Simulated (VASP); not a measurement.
# ScCuO2 (P1) in VASP: single point with LDA

Aim: the single point of ScCuO2 with LDA.

All numbers are computed with VASP 6.6.1; they aren't measurements. Logs are shortened: lines on timing, memory, paths and dates and some standing lists are left out, and cuts for length are marked.

## (1) The cell of the first run

The typed cell holds 4 atoms: a = 5.991 Å, b = 5.991 Å, c = 5.991 Å, α = 31.13°, β = 31.13°, γ = 31.13°.

## (2) Single point, LDA

Contents of INCAR:

```
PREC = Accurate
ENCUT = 520
EDIFF = 1E-6
ISMEAR = -1
SIGMA = 0.08
LREAL = False
LASPH = True
NELM = 100
ALGO = Fast
ISIF = 2
LWAVE = False
LCHARG = False
GGA = CA
NBANDS = 25
```

Contents of KPOINTS:

```
Automatic mesh
0
Gamma
  7 7 7
```

Contents of POSCAR:

```
ScCuO2
1.0
    1.6077500000      0.9282348953      5.6963333333
   -1.6077500000      0.9282348953      5.6963333333
    0.0000000000     -1.8564697906      5.6963333333
Sc Cu O
1 1 2
Direct
    0.4895010057      0.5241531593      0.4823871481
    0.0128540395     -0.0260207856      0.0105076672
    0.0937638414      0.1206063231      0.1131345461
    0.8846829845      0.9148761116      0.8946213709
```

Potentials or basis: VASP PAW LDA potentials, release 64 (Sc_sv, Cu, O).

On the command line:

```bash
cat potpaw_LDA.64/Sc_sv/POTCAR potpaw_LDA.64/Cu/POTCAR potpaw_LDA.64/O/POTCAR > POTCAR
mpirun -np 1 vasp_std > vasp.out
```

OUTCAR:

```text
PREC = Accurate
   ENCUT = 520
   EDIFF = 1E-6
   ISMEAR = -1
   LREAL = False
   LASPH = True
   NELM = 100
   ISIF = 2
   GGA = CA

 ion  position               nearest neighbor table
   1  0.490  0.524  0.482-   3 2.06   3 2.08   3 2.14   4 2.14   4 2.18   4 2.19
   2  0.013  0.974  0.011-   4 1.73   3 1.88
   3  0.094  0.121  0.113-   2 1.88   1 2.06   1 2.08   1 2.14
   4  0.885  0.915  0.895-   2 1.73   1 2.14   1 2.18   1 2.19

  LATTYP: Found a trigonal (rhomboedric) cell.
 ALAT       =     5.9912180337
 COS(alpha) =     0.8559753652

  Lattice vectors:

 A1 = (   1.6077500000,   0.9282348953,   5.6963333333)
 A2 = (  -1.6077500000,   0.9282348953,   5.6963333333)
 A3 = (   0.0000000000,  -1.8564697906,   5.6963333333)

Analysis of symmetry for initial positions (statically):
=====================================================================
 Subroutine PRICEL returns:
 Original cell was already a primitive cell.

 Routine SETGRP: Setting up the symmetry group for a
 trigonal (rhombohedral) supercell.

 Subroutine GETGRP returns: Found  1 space group operations
 (whereof  1 operations were pure point group operations)
 out of a pool of 12 trial point group operations.

The static configuration has the point symmetry C_1 .

Analysis of symmetry for dynamics (positions and initial velocities):
=====================================================================
 Subroutine PRICEL returns:
 Original cell was already a primitive cell.

 Routine SETGRP: Setting up the symmetry group for a
 trigonal (rhombohedral) supercell.

 Subroutine GETGRP returns: Found  1 space group operations
 (whereof  1 operations were pure point group operations)
 out of a pool of 12 trial point group operations.

The dynamic configuration has the point symmetry C_1 .

 Subroutine INISYM returns: Found  1 space group operations
 (whereof  1 operations are pure point group operations),
 and found     1 'primitive' translations

----------------------------------------------------------------------------------------

                                     Primitive cell

  volume of cell :      51.0062

  direct lattice vectors                    reciprocal lattice vectors
     1.607750000  0.928234895  5.696333333     0.310993625  0.179552253  0.058517175
    -1.607750000  0.928234895  5.696333333    -0.310993625  0.179552253  0.058517175
     0.000000000 -1.856469791  5.696333333     0.000000000 -0.359104506  0.058517175

  length of vectors
     5.991218034  5.991218034  5.991218034     0.363841045  0.363841045  0.363841045

  position of ions in fractional coordinates (direct lattice)
     0.489501006  0.524153159  0.482387148
     0.012854039  0.973979214  0.010507667
     0.093763841  0.120606323  0.113134546
     0.884682985  0.914876112  0.894621371

  ion indices of the primitive-cell ions
   primitive index   ion index
                 1           1
                 2           2
                 3           3
                 4           4

----------------------------------------------------------------------------------------

 KPOINTS: Automatic mesh

Automatic generation of k-mesh.
 Grid dimensions read from file:
 generate k-points for:    7    7    7

 Generating k-lattice:

  Cartesian coordinates                     Fractional coordinates (reciprocal lattice)
     0.044427661  0.025650322  0.008359596     0.142857143 -0.000000000 -0.000000000
    -0.044427661  0.025650322  0.008359596    -0.000000000  0.142857143 -0.000000000
     0.000000000 -0.051300644  0.008359596    -0.000000000 -0.000000000  0.142857143

  Length of vectors
     0.051977292  0.051977292  0.051977292

  Shift w.r.t. Gamma in fractional coordinates (k-lattice)
     0.000000000  0.000000000  0.000000000

 Subroutine IBZKPT returns following result:
 ===========================================

 Found    172 irreducible k-points:

 Following reciprocal coordinates:
            Coordinates               Weight
  0.000000  0.000000  0.000000      1.000000
  0.142857  0.000000  0.000000      2.000000
  0.000000  0.142857  0.000000      2.000000
  0.000000  0.000000  0.142857      2.000000
  0.285714  0.000000  0.000000      2.000000
  0.000000  0.285714  0.000000      2.000000
[... 16 lines left out ...]
 -0.142857 -0.428571 -0.000000      2.000000
  0.142857  0.000000  0.428571      2.000000
 [... further k-points ...]
   k-points           NKPTS =    172   k-points in BZ     NKDIM =    172   number of bands    NBANDS=     25
   number of dos      NEDOS =    301   number of ions     NIONS =      4
   total plane-waves  NPLWV = 110592
   dimension x,y,z NGX =    48 NGY =   48 NGZ =   48
   dimension x,y,z NGXF=    96 NGYF=   96 NGZF=   96
   ions per type =               1   1   2
   NGX,Y,Z   is equivalent  to a cutoff of  13.32, 13.32, 13.32 a.u.
   NGXF,Y,Z  is equivalent  to a cutoff of  26.64, 26.64, 26.64 a.u.
 SYSTEM =  unknown system
   PREC   = accura    normal or accurate (medium, high low for compatibility)
   ISTART =      0    job   : 0-new  1-cont  2-samecut
   ICHARG =      2    charge: 1-file 2-atom 10-const
   ISPIN  =      1    spin polarized calculation?
   LNONCOLLINEAR =      F non collinear calculations
   LSORBIT =      F    spin-orbit coupling
   LASPH  =      T    aspherical Exc in radial PAW
   ENCUT  =  520.0 eV  38.22 Ry    6.18 a.u.  11.14 11.14 11.14*2*pi/ulx,y,z
   NELM   =    100;   NELMIN=  2; NELMDL= -5     # of ELM steps
   EDIFF  = 0.1E-05   stopping-criterion for ELM
   LREAL  =      F    real-space projection
   EDIFFG = 0.1E-04   stopping-criterion for IOM
   NSW    =      0    number of steps for IOM
   IBRION =     -1    ionic relax: 0-MD 1-quasi-New 2-CG
   NFREE  =      0    steps in history (QN), initial steepest desc. (CG)
   ISIF   =      2    stress and relaxation
   ISYM   =      2    0-nonsym 1-usesym 2-fastsym
   POTIM  = 0.5000    time-step for ionic-motion
   TEBEG  =    0.0;   TEEND  =   0.0 temperature during run
   PSTRESS=    0.0 pullay stress
   NELECT =      34.0000    total number of electrons
   NUPDOWN=      -1.0000    fix difference up-down
   EMIN   =  10.00;   EMAX   =-10.00  energy-range for DOS
   EFERMI =   0.00;   METHOD = LEGACY
   ISMEAR =    -1;   SIGMA  =   0.08  broadening in eV -4-tet -1-fermi 0-gaus
   EFERMI_NEDOS =   21; number of points for ismear=-14 and -15
   IALGO  =     68    algorithm
   IMIX   =      4    mixing-type and parameters
     AMIX     =   0.40;   BMIX     =  1.00
     AMIX_MAG =   1.60;   BMIX_MAG =  1.00
  volume/ion in A,a.u.               =      12.75        86.05
  Fermi-wavevector in a.u.,A,eV,Ry     =   1.430079  2.702458 27.825639  2.045127
  Thomas-Fermi vector in A             =   2.549963
   LORBIT       =      0    0 simple, 1 ext, 2 COOP (PROOUT), +10 PAW based schemes
   GGA     = CA    functional components
   LHFCALC =     F    Hartree Fock is set to
   AEXX    =    0.0000 exact exchange contribution
   IVDW    =     0    specifies the selected vdW correction
   LEPSILON=     F    determine dielectric tensor
   LRPA    =     F    only Hartree local field effects (RPA)
 non-spin polarized calculation
 RMM-DIIS sequential band-by-band and
  energy-cutoff  :      520.00
  volume of cell :       51.01
 maximum number of plane-waves:      1388
 NGX is ok and might be reduce to    48
   NGX = 23   NGY = 23   NGZ = 23

 number of electron      33.9999998 magnetization

 Free energy of the ion-electron system (eV)
  ---------------------------------------------------
  ext. energy  EPLUGINS =         0.00000000
  ---------------------------------------------------
  free energy    TOTEN  =       -32.43019138 eV

  energy without entropy =      -32.43019113  energy(sigma->0) =      -32.43019125

 E-fermi :   4.5722     XC(G=0): -11.2505

 val. band max:        3.3921362034   @ k =   0.1429   0.0000  -0.4286
 cond. band min:       5.6009965576   @ k =   0.1429  -0.4286   0.1429
 fundamental gap:      2.2088603542
 Fermi energy:         4.5721783472

 k-point     1 :       0.0000    0.0000    0.0000
  band No.  band energies     occupation
      1     -44.7135      2.00000
      2     -23.8500      2.00000
      3     -23.4992      2.00000
      4     -23.4952      2.00000
      5     -14.9414      2.00000
      6     -13.6451      2.00000
[... 17 lines left out ...]
     24      10.3513      0.00000
     25      12.4625      0.00000

 k-point     2 :       0.1429    0.0000    0.0000
  band No.  band energies     occupation
      1     -44.7010      2.00000
      2     -23.8200      2.00000
      3     -23.6248      2.00000
      4     -23.5179      2.00000
      5     -14.7459      2.00000
      6     -13.7282      2.00000
[... 17 lines left out ...]
     24      11.3959      0.00000
     25      12.7780      0.00000

 k-point     3 :       0.0000    0.1429    0.0000
  band No.  band energies     occupation
      1     -44.7010      2.00000
      2     -23.8196      2.00000
      3     -23.6273      2.00000
      4     -23.5164      2.00000
      5     -14.7445      2.00000
      6     -13.7288      2.00000
[... 17 lines left out ...]
     24      11.4100      0.00000
     25      12.7758      0.00000

 k-point     4 :       0.0000    0.0000    0.1429
  band No.  band energies     occupation
      1     -44.7012      2.00000
      2     -23.8204      2.00000
      3     -23.6196      2.00000
      4     -23.5198      2.00000
      5     -14.7509      2.00000
      6     -13.7268      2.00000
[... 17 lines left out ...]
     24      11.3634      0.00000
     25      12.7727      0.00000
[... 477 lines left out ...]
 k-point    22 :       0.0000    0.4286    0.1429
  band No.  band energies     occupation
      1     -44.6549      2.00000
      2     -24.0199      2.00000
      3     -23.7013      2.00000
      4     -23.6421      2.00000
      5     -14.0927      2.00000
      6     -13.9763      2.00000
[... 17 lines left out ...]
     24      11.3903      0.00000
     25      13.0473      0.00000

 k-point    23 :      -0.1429   -0.4286   -0.0000
  band No.  band energies     occupation
      1     -44.6552      2.00000
      2     -24.0105      2.00000
      3     -23.7066      2.00000
      4     -23.6420      2.00000
      5     -14.0990      2.00000
      6     -13.9751      2.00000
[... 17 lines left out ...]
     24      11.3844      0.00000
     25      13.0845      0.00000

 k-point    24 :       0.1429    0.0000    0.4286
  band No.  band energies     occupation
      1     -44.6555      2.00000
      2     -24.0014      2.00000
      3     -23.7057      2.00000
      4     -23.6451      2.00000
      5     -14.1135      2.00000
      6     -13.9705      2.00000
[... 17 lines left out ...]
     24      11.3844      0.00000
     25      13.1056      0.00000

 [... further k-points ...]

------------------------ aborting loop because EDIFF is reached ----------------------------------------

  FORCE on cell =-STRESS in cart. coord.  units (eV):
  Direction    XX          YY          ZZ          XY          YZ          ZX
  --------------------------------------------------------------------------------------
  -------------------------------------------------------------------------------------
  Total       -1.6903292     -1.9871135     -1.6860051     -0.0334973     -0.3060737      0.2886158
  in kB      -53.0956353    -62.4180503    -52.9598094     -1.0521985     -9.6142090      9.0658319
  external PRESSURE =     -56.1578317 kB  Pullay stress =       0.0000000 kB

 VOLUME and BASIS-vectors are now :
 -----------------------------------------------------------------------------
  energy-cutoff  :      520.00
  volume of cell :       51.01
      direct lattice vectors                 reciprocal lattice vectors
     1.607750000  0.928234895  5.696333333     0.310993625  0.179552253  0.058517175
    -1.607750000  0.928234895  5.696333333    -0.310993625  0.179552253  0.058517175
     0.000000000 -1.856469791  5.696333333     0.000000000 -0.359104506  0.058517175

 POSITION                                       TOTAL-FORCE (eV/Angst)
 -----------------------------------------------------------------------------------
     -0.05571      0.04537      8.52195         0.085867     -0.301893      0.916263
     -1.54525      0.89651      5.68119        -0.257915      0.065956      1.996794
     -0.04316     -0.01104      1.86558         0.106910      0.229495     -0.742596
     -0.04854      0.00958     15.34695         0.065137      0.006442     -2.170460
 -----------------------------------------------------------------------------------
    total drift:                                0.000392     -0.000280     -0.000544

  FREE ENERGIE OF THE ION-ELECTRON SYSTEM (eV)
  ---------------------------------------------------
  free  energy   TOTEN  =       -32.4301913839 eV

  energy  without entropy=      -32.4301911257  energy(sigma->0) =      -32.43019125
```

Wall time 6.1 min (1 thread of Intel Xeon 6975P-C (Granite Rapids), shared host); peak memory 0.42 GiB.

Results:

```yaml
Free_energy: -32.4302 eV
Pressure: -5.6 GPa
Largest_force: 2.171 eV/Å
Band_gap_on_the_k_mesh: 2.21 eV (least direct gap 2.33 eV)
```

Forces in eV/Å, atoms in the order of the input:
```
Sc   0.086 -0.302  0.916
Cu  -0.258  0.066  1.997
O    0.107  0.229 -0.743
O    0.065  0.006 -2.170
```

Caveat: the cell stands under tension; forces of over 1 eV/Å act on the atoms, so gaps and moduli don't describe the material at rest.
